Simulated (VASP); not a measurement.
# ZrO2 under pressure and tension, part 2 of 3

How does ZrO2 change with the volume? The starting structure is a measured crystal structure from the Crystallography Open Database. All runs use LDA. The equilibrium cell comes from relaxations that aren't shown. At each volume, shape and positions are relaxed as far as symmetry leaves them free.

VASP 6.6.1.

Results so far: the equilibrium volume 0.0 GPa; 0.96 of the equilibrium volume 6.0 GPa.

### 4. Relaxation at 1.04 of the equilibrium volume

Level of this step: LDA; plane waves and PAW (Zr_sv, O) (VASP).

Contents of INCAR:

```
SYSTEM = ZrO2
PREC = Accurate
ENCUT = 560
EDIFF = 1E-07
NELM = 100
ISMEAR = 0
SIGMA = 0.03
LREAL = .FALSE.
ALGO = Normal
GGA = CA
NBANDS = 60
LASPH = .TRUE.
LORBIT = 11
LWAVE = .FALSE.
LCHARG = .FALSE.
KPAR = 8
NCORE = 2
IBRION = 2
NSW = 50
ISIF = 4
EDIFFG = -0.003
```

Contents of POSCAR:

```
ZrO2
1.0
    5.1557018896      0.0000000000     -0.0105435350
    0.0000000000      5.2562655255      0.0000000000
   -0.8627208820      0.0000000000      5.2397072164
Zr O
4 8
Direct
    0.2777833996      0.0422494018      0.2093544626
    0.7222166004      0.5422494018      0.2906455374
    0.7222166004      0.9577505982      0.7906455374
    0.2777833996      0.4577505982      0.7093544626
    0.0733605562      0.3427103004      0.3360354634
    0.9266394438      0.8427103004      0.1639645366
    0.9266394438      0.6572896996      0.6639645366
    0.0733605562      0.1572896996      0.8360354634
    0.4474985878      0.7582313572      0.4818231349
    0.5525014122      0.2582313572      0.0181768651
    0.5525014122      0.2417686428      0.5181768651
    0.4474985878      0.7417686428      0.9818231349
```

Contents of KPOINTS:

```
Automatic mesh
0
Gamma
4 4 4
0 0 0
```

Potentials, in the order of the species: Zr_sv and O (LDA family, release 64).

Command:

```bash
$ mpirun -np 16 vasp_std
```

The program printed:

```text
[... set-up lines as in an earlier step ...]
 entering main loop
       N       E                     dE             d eps       ncg     rms          rms(c)
DAV:   1     0.966656681345E+03    0.96666E+03   -0.55896E+04  3600   0.172E+03
DAV:   2    -0.631715604578E+02   -0.10298E+04   -0.98986E+03  4312   0.471E+02
DAV:   3    -0.143168670427E+03   -0.79997E+02   -0.79527E+02  4796   0.126E+02
DAV:   4    -0.148821935202E+03   -0.56533E+01   -0.56476E+01  5776   0.267E+01
[...]
DAV:  14    -0.125690121928E+03    0.34573E-05   -0.34996E-05  4184   0.285E-02    0.913E-03
DAV:  15    -0.125690121890E+03    0.37129E-07   -0.22300E-06  4592   0.774E-03    0.159E-03
DAV:  16    -0.125690121905E+03   -0.14161E-07   -0.31972E-07  3304   0.248E-03
   1 F= -.12569012E+03 E0= -.12569012E+03  d E =-.125690E+03
[... from here on, the cycles between the ionic steps are left out ...]
   2 F= -.12569859E+03 E0= -.12569859E+03  d E =-.847163E-02
   3 F= -.12569909E+03 E0= -.12569909E+03  d E =-.896973E-02
   5 F= -.12570768E+03 E0= -.12570768E+03  d E =-.859132E-02
   7 F= -.12571650E+03 E0= -.12571650E+03  d E =-.881461E-02
   9 F= -.12572370E+03 E0= -.12572370E+03  d E =-.720701E-02
  11 F= -.12572641E+03 E0= -.12572641E+03  d E =-.271006E-02
  13 F= -.12573036E+03 E0= -.12573036E+03  d E =-.395026E-02
  15 F= -.12573081E+03 E0= -.12573081E+03  d E =-.441598E-03
  17 F= -.12573089E+03 E0= -.12573089E+03  d E =-.811622E-04
  19 F= -.12573096E+03 E0= -.12573096E+03  d E =-.634795E-04
  21 F= -.12573103E+03 E0= -.12573103E+03  d E =-.172344E-04
  23 F= -.12573105E+03 E0= -.12573105E+03  d E =-.102563E-04
  25 F= -.12573106E+03 E0= -.12573106E+03  d E =-.114599E-04
  27 F= -.12573108E+03 E0= -.12573108E+03  d E =-.108863E-04
  29 F= -.12573110E+03 E0= -.12573110E+03  d E =-.283996E-04
  31 F= -.12573111E+03 E0= -.12573111E+03  d E =-.675919E-05
  32 F= -.12573111E+03 E0= -.12573111E+03  d E =-.475564E-05
  33 F= -.12573112E+03 E0= -.12573112E+03  d E =-.693421E-05
[...]
reached required accuracy - stopping structural energy minimisation
```

Run time: 6.9 min. Hardware: 16 MPI ranks of AMD EPYC 7R43, shared host; peak memory 4.3 GiB; 1.8 h of CPU time.

OUTCAR, selected parts (step 4):

```text
  Total       -6.4622081     -6.4514611     -6.4580444      0.0000000      0.0000000     -0.0009155
  in kB      -72.9399841    -72.8186817    -72.8929880      0.0000000      0.0000000     -0.0103340
  external PRESSURE =     -72.8838846 kB  Pullay stress =       0.0000000 kB

 POSITION                                       TOTAL-FORCE (eV/Angst)
 -----------------------------------------------------------------------------------
      1.24161      0.22958      1.09431        -0.000438      0.000488     -0.001342
      3.48428      2.83473      1.50612         0.000438      0.000488      0.001342
      3.03842      4.98073      4.14314         0.000438     -0.000488      0.001342
      0.79575      2.37558      3.73133        -0.000438     -0.000488     -0.001342
      0.01903      1.69663      1.85057         0.001044     -0.001879     -0.001015
      4.70687      4.30178      0.74986        -0.001044     -0.001879      0.001015
      4.26100      3.51369      3.38688        -0.001044      0.001879      0.001015
     -0.42684      0.90853      4.48759         0.001044      0.001879     -0.001015
      1.91416      3.94168      2.49901         0.001486     -0.000858     -0.000376
      2.81173      1.33652      0.10142        -0.001486     -0.000858      0.000376
      2.36587      1.26864      2.73844        -0.001486      0.000858      0.000376
      1.46830      3.87379      5.13603         0.001486      0.000858     -0.000376
 -----------------------------------------------------------------------------------
    total drift:                               -0.000000     -0.000000      0.000000

  FREE ENERGIE OF THE ION-ELECTRON SYSTEM (eV)
  ---------------------------------------------------
  free  energy   TOTEN  =      -125.7311159919 eV

  energy  without entropy=     -125.7311159919  energy(sigma->0) =     -125.73111599

[... 2 parts as in an earlier step ...]

[... 2 further parts left out ...]
[key lines of the parts left out:]
E-fermi :   5.7722
```

1.04 of the equilibrium volume: 11.829 Å³ an atom and a pressure of -7.29 GPa, and 3.559 eV of gap on the mesh. Further runs on this cell, not shown, give the modes Bg (9) 724.5, Bu (7) 688.6, Ag (1) 114.1 cm⁻¹.

### 5. Relaxation at 0.92 of the equilibrium volume

INCAR is that of step 4.

Edit POSCAR of step 4 so:

```diff
@@ -2,5 +2,5 @@
 1.0
-    5.1557018896      0.0000000000     -0.0105435350
-    0.0000000000      5.2562655255      0.0000000000
-   -0.8627208820      0.0000000000      5.2397072164
+    4.9492488845      0.0000000000     -0.0101213336
+    0.0000000000      5.0457855876      0.0000000000
+   -0.8281744085      0.0000000000      5.0298903332
 Zr O
```

KPOINTS is that of step 4.

Command:

```bash
$ mpirun -np 16 vasp_std
```

The program printed:

```text
[... set-up lines as in an earlier step ...]
 entering main loop
       N       E                     dE             d eps       ncg     rms          rms(c)
DAV:   1     0.999298526770E+03    0.99930E+03   -0.56603E+04  3600   0.175E+03
DAV:   2    -0.604719649975E+02   -0.10598E+04   -0.10171E+04  4248   0.486E+02
DAV:   3    -0.141394374224E+03   -0.80922E+02   -0.80442E+02  4848   0.128E+02
DAV:   4    -0.147165076752E+03   -0.57707E+01   -0.57650E+01  5624   0.270E+01
[...]
DAV:  14    -0.125014471349E+03    0.62181E-05   -0.24811E-05  4100   0.267E-02    0.447E-03
DAV:  15    -0.125014471519E+03   -0.16997E-06   -0.26704E-06  5048   0.779E-03    0.264E-03
DAV:  16    -0.125014471509E+03    0.96243E-08   -0.13678E-07  2380   0.214E-03
   1 F= -.12501447E+03 E0= -.12501447E+03  d E =-.125014E+03
[... from here on, the cycles between the ionic steps are left out ...]
   2 F= -.12504059E+03 E0= -.12504059E+03  d E =-.261141E-01
   3 F= -.12505576E+03 E0= -.12505576E+03  d E =-.412912E-01
   5 F= -.12510104E+03 E0= -.12510104E+03  d E =-.452817E-01
   7 F= -.12519686E+03 E0= -.12519686E+03  d E =-.958122E-01
   9 F= -.12528315E+03 E0= -.12528315E+03  d E =-.862917E-01
  11 F= -.12531539E+03 E0= -.12531539E+03  d E =-.118536E+00
  13 F= -.12534881E+03 E0= -.12534881E+03  d E =-.334171E-01
  15 F= -.12537610E+03 E0= -.12537610E+03  d E =-.272944E-01
  17 F= -.12539684E+03 E0= -.12539684E+03  d E =-.207364E-01
  19 F= -.12540160E+03 E0= -.12540160E+03  d E =-.476051E-02
  21 F= -.12540292E+03 E0= -.12540292E+03  d E =-.132137E-02
  23 F= -.12540325E+03 E0= -.12540325E+03  d E =-.331570E-03
  25 F= -.12540333E+03 E0= -.12540333E+03  d E =-.765004E-04
  27 F= -.12540337E+03 E0= -.12540337E+03  d E =-.381452E-04
  29 F= -.12540339E+03 E0= -.12540339E+03  d E =-.227151E-04
  31 F= -.12540342E+03 E0= -.12540342E+03  d E =-.133960E-04
  32 F= -.12540343E+03 E0= -.12540343E+03  d E =-.194381E-04
  33 F= -.12540344E+03 E0= -.12540344E+03  d E =-.993771E-05
 trial-energy change:   -0.000010  1 .order   -0.000004   -0.000005   -0.000003
 step:   1.5017(harm=  1.5017)  dis= 0.00039  next Energy=  -125.403435 (dE=-0.606E-05)
 reached required accuracy - stopping structural energy minimisation
```

Run time: 11 min. Hardware: 16 MPI ranks; peak memory 3.9 GiB; 2.8 h of CPU time.

Parts of OUTCAR (step 5):

```text
  Total        9.7017137      9.6950835      9.7091818      0.0000000      0.0000000     -0.0010191
  in kB      123.7880419    123.7034449    123.8833306      0.0000000      0.0000000     -0.0130030
  external PRESSURE =     123.7916058 kB  Pullay stress =       0.0000000 kB

 POSITION                                       TOTAL-FORCE (eV/Angst)
 -----------------------------------------------------------------------------------
      1.20745      0.19407      1.09840        -0.000722     -0.001325      0.000643
      3.37449      2.78693      1.47858         0.000722     -0.001325     -0.000643
      3.03381      4.99164      3.92933         0.000722      0.001325     -0.000643
      0.86677      2.39878      3.54916        -0.000722      0.001325      0.000643
      0.28780      1.99968      1.46737         0.000270      0.000651      0.002333
      4.29415      4.59254      1.10962        -0.000270      0.000651     -0.002333
      3.95346      3.18603      3.56037        -0.000270     -0.000651     -0.002333
     -0.05289      0.59317      3.91812         0.000270     -0.000651      0.002333
      1.84997      3.94814      2.46455         0.001268     -0.001751     -0.000474
      2.73198      1.35528      0.11244        -0.001268     -0.001751      0.000474
      2.39129      1.23757      2.56319        -0.001268      0.001751      0.000474
      1.50928      3.83043      4.91530         0.001268      0.001751     -0.000474
 -----------------------------------------------------------------------------------
    total drift:                                0.000000     -0.000000      0.000000

  FREE ENERGIE OF THE ION-ELECTRON SYSTEM (eV)
  ---------------------------------------------------
  free  energy   TOTEN  =      -125.4034386515 eV

  energy  without entropy=     -125.4034386515  energy(sigma->0) =     -125.40343865

[... 2 parts as in an earlier step ...]

[... 2 further parts left out ...]
[key lines of the parts left out:]
E-fermi :   6.9786
```

The log as kept lacks single lines of electronic cycles.

0.92 of the equilibrium volume: 10.464 Å³ an atom and a pressure of 12.38 GPa, and 4.215 eV of gap on the mesh. Further runs on this cell, not shown, give the modes Bg (9) 752.5, Bu (7) 756.9, Ag (1) 198.3 cm⁻¹.

### 6. Relaxation at 0.98 of the equilibrium volume

INCAR is that of step 5.

Edit POSCAR of step 5 so:

```diff
@@ -2,5 +2,5 @@
 1.0
-    4.9492488845      0.0000000000     -0.0101213336
-    0.0000000000      5.0457855876      0.0000000000
-   -0.8281744085      0.0000000000      5.0298903332
+    5.0545835153      0.0000000000     -0.0103367455
+    0.0000000000      5.1531748045      0.0000000000
+   -0.8458004054      0.0000000000      5.1369412522
 Zr O
```

KPOINTS is that of step 5.

Command:

```bash
$ mpirun -np 16 vasp_std
```

The program printed:

```text
[... set-up lines as in an earlier step ...]
 entering main loop
       N       E                     dE             d eps       ncg     rms          rms(c)
DAV:   1     0.980119693261E+03    0.98012E+03   -0.56355E+04  3600   0.174E+03
DAV:   2    -0.630997730656E+02   -0.10432E+04   -0.10027E+04  4300   0.479E+02
DAV:   3    -0.142641250172E+03   -0.79541E+02   -0.79090E+02  4836   0.126E+02
DAV:   4    -0.148375246166E+03   -0.57340E+01   -0.57285E+01  5680   0.267E+01
[...]
DAV:  14    -0.125790756581E+03    0.39190E-05   -0.27230E-05  4320   0.271E-02    0.629E-03
DAV:  15    -0.125790756716E+03   -0.13519E-06   -0.17285E-06  4512   0.666E-03    0.219E-03
DAV:  16    -0.125790756719E+03   -0.33542E-08   -0.10244E-07  2460   0.180E-03
   1 F= -.12579076E+03 E0= -.12579076E+03  d E =-.125791E+03
[... from here on, the cycles between the ionic steps are left out ...]
   2 F= -.12579274E+03 E0= -.12579274E+03  d E =-.198225E-02
   3 F= -.12579311E+03 E0= -.12579311E+03  d E =-.235826E-02
   5 F= -.12579553E+03 E0= -.12579553E+03  d E =-.241247E-02
   7 F= -.12579936E+03 E0= -.12579936E+03  d E =-.383313E-02
   9 F= -.12580340E+03 E0= -.12580340E+03  d E =-.404033E-02
  11 F= -.12580498E+03 E0= -.12580498E+03  d E =-.562421E-02
  13 F= -.12580802E+03 E0= -.12580802E+03  d E =-.303256E-02
  15 F= -.12580922E+03 E0= -.12580922E+03  d E =-.119777E-02
  17 F= -.12580977E+03 E0= -.12580977E+03  d E =-.554489E-03
  19 F= -.12580986E+03 E0= -.12580986E+03  d E =-.906163E-04
  21 F= -.12580990E+03 E0= -.12580990E+03  d E =-.247328E-04
  23 F= -.12580991E+03 E0= -.12580991E+03  d E =-.149420E-05
  24 F= -.12580991E+03 E0= -.12580991E+03  d E =-.389728E-05
  25 F= -.12580991E+03 E0= -.12580991E+03  d E =-.364640E-05
 trial-energy change:   -0.000004  1 .order   -0.000004   -0.000005   -0.000003
 step:   2.6329(harm=  2.6329)  dis= 0.00043  next Energy=  -125.809917 (dE=-0.547E-05)
 reached required accuracy - stopping structural energy minimisation
```

It took 7.4 min on 16 MPI ranks; peak memory 3.8 GiB; 2 h of CPU time.

OUTCAR, selected parts (step 6):

```text
  Total        2.4533230      2.4444644      2.4471692      0.0000000      0.0000000     -0.0005608
  in kB       29.3864223     29.2803122     29.3127111      0.0000000      0.0000000     -0.0067172
  external PRESSURE =      29.3264819 kB  Pullay stress =       0.0000000 kB

 POSITION                                       TOTAL-FORCE (eV/Angst)
 -----------------------------------------------------------------------------------
      1.22966      0.21307      1.07825         0.001506      0.000258      0.000354
      3.40550      2.80894      1.49244        -0.001506      0.000258     -0.000354
      2.99784      4.97867      4.04550        -0.001506     -0.000258     -0.000354
      0.82200      2.38280      3.63130         0.001506     -0.000258      0.000354
      0.14465      1.85230      1.65676        -0.001370     -0.002021      0.000909
      4.49051      4.44817      0.91394         0.001370     -0.002021     -0.000909
      4.08285      3.33944      3.46699         0.001370      0.002021     -0.000909
     -0.26301      0.74357      4.20981        -0.001370      0.002021      0.000909
      1.85255      3.94413      2.48226        -0.001214      0.000271     -0.000633
      2.78261      1.34826      0.08844         0.001214      0.000271      0.000633
      2.37496      1.24761      2.64149         0.001214     -0.000271      0.000633
      1.44489      3.84349      5.03531        -0.001214     -0.000271     -0.000633
 -----------------------------------------------------------------------------------
    total drift:                               -0.000000      0.000000     -0.000000

  FREE ENERGIE OF THE ION-ELECTRON SYSTEM (eV)
  ---------------------------------------------------
  free  energy   TOTEN  =      -125.8099148022 eV

  energy  without entropy=     -125.8099148022  energy(sigma->0) =     -125.80991480

[... 2 parts as in an earlier step ...]

[... 2 further parts left out ...]
[key lines of the parts left out:]
E-fermi :   6.1983
```

0.98 of the equilibrium volume: 11.146 Å³ an atom and a pressure of 2.93 GPa, and 3.759 eV of gap on the mesh. Further runs on this cell, not shown, give the modes Bg (9) 752.8, Bu (7) 732.6, Ag (1) 150.3 cm⁻¹.

### 7. Relaxation at 1.02 of the equilibrium volume

INCAR is that of step 6.

Edit POSCAR of step 6 so:

```diff
@@ -2,5 +2,5 @@
 1.0
-    5.0545835153      0.0000000000     -0.0103367455
-    0.0000000000      5.1531748045      0.0000000000
-   -0.8458004054      0.0000000000      5.1369412522
+    5.1224383707      0.0000000000     -0.0104755103
+    0.0000000000      5.2223531909      0.0000000000
+   -0.8571547859      0.0000000000      5.2059017126
 Zr O
```

KPOINTS is that of step 6.

Command:

```bash
$ mpirun -np 16 vasp_std
```

The program printed:

```text
[... set-up lines as in an earlier step ...]
 entering main loop
       N       E                     dE             d eps       ncg     rms          rms(c)
DAV:   1     0.970701247292E+03    0.97070E+03   -0.56086E+04  3600   0.173E+03
DAV:   2    -0.641008039880E+02   -0.10348E+04   -0.99759E+03  4296   0.474E+02
DAV:   3    -0.143140301941E+03   -0.79039E+02   -0.78587E+02  4800   0.125E+02
DAV:   4    -0.148740918741E+03   -0.56006E+01   -0.55950E+01  5760   0.265E+01
[...]
DAV:  14    -0.125805251068E+03    0.48062E-05   -0.33893E-05  4228   0.295E-02    0.624E-03
DAV:  15    -0.125805251226E+03   -0.15756E-06   -0.21307E-06  4656   0.725E-03    0.185E-03
DAV:  16    -0.125805251234E+03   -0.83583E-08   -0.12784E-07  2544   0.194E-03
   1 F= -.12580525E+03 E0= -.12580525E+03  d E =-.125805E+03
[... from here on, the cycles between the ionic steps are left out ...]
   2 F= -.12580737E+03 E0= -.12580737E+03  d E =-.212189E-02
   3 F= -.12580757E+03 E0= -.12580757E+03  d E =-.232037E-02
   4 F= -.12580934E+03 E0= -.12580934E+03  d E =-.176478E-02
   5 F= -.12580968E+03 E0= -.12580968E+03  d E =-.210445E-02
   6 F= -.12580973E+03 E0= -.12580973E+03  d E =-.215615E-02
   7 F= -.12581076E+03 E0= -.12581076E+03  d E =-.103571E-02
   8 F= -.12581231E+03 E0= -.12581231E+03  d E =-.258146E-02
   9 F= -.12581322E+03 E0= -.12581322E+03  d E =-.912453E-03
  10 F= -.12581474E+03 E0= -.12581474E+03  d E =-.242763E-02
  11 F= -.12581484E+03 E0= -.12581484E+03  d E =-.252644E-02
  12 F= -.12581566E+03 E0= -.12581566E+03  d E =-.822871E-03
  13 F= -.12581626E+03 E0= -.12581626E+03  d E =-.142900E-02
  14 F= -.12581686E+03 E0= -.12581686E+03  d E =-.594879E-03
  15 F= -.12581775E+03 E0= -.12581775E+03  d E =-.148943E-02
  16 F= -.12581779E+03 E0= -.12581779E+03  d E =-.152847E-02
  17 F= -.12581787E+03 E0= -.12581787E+03  d E =-.793331E-04
  18 F= -.12581793E+03 E0= -.12581793E+03  d E =-.141620E-03
  19 F= -.12581795E+03 E0= -.12581795E+03  d E =-.183907E-04
  20 F= -.12581796E+03 E0= -.12581796E+03  d E =-.299634E-04
  21 F= -.12581797E+03 E0= -.12581797E+03  d E =-.549553E-05
  22 F= -.12581797E+03 E0= -.12581797E+03  d E =-.844663E-05
[...]
reached required accuracy - stopping structural energy minimisation
```

The job ended after 7.3 min (16 MPI ranks; peak memory 4 GiB).

(Part 2 of 3 ends here.)

[Lines on the potential files, build, host, timing and source positions are cut from VASP's logs without a mark.]

[Logs are printed without paths, hosts, clocks, repeated set-up lines and the standing remarks that a program may print on its own settings, such as how far it seeks lower states.]

[Hosts, paths, dates, database ids (printed as entryN), source tags and the programs' standing remarks are cut or masked in the printed files.]
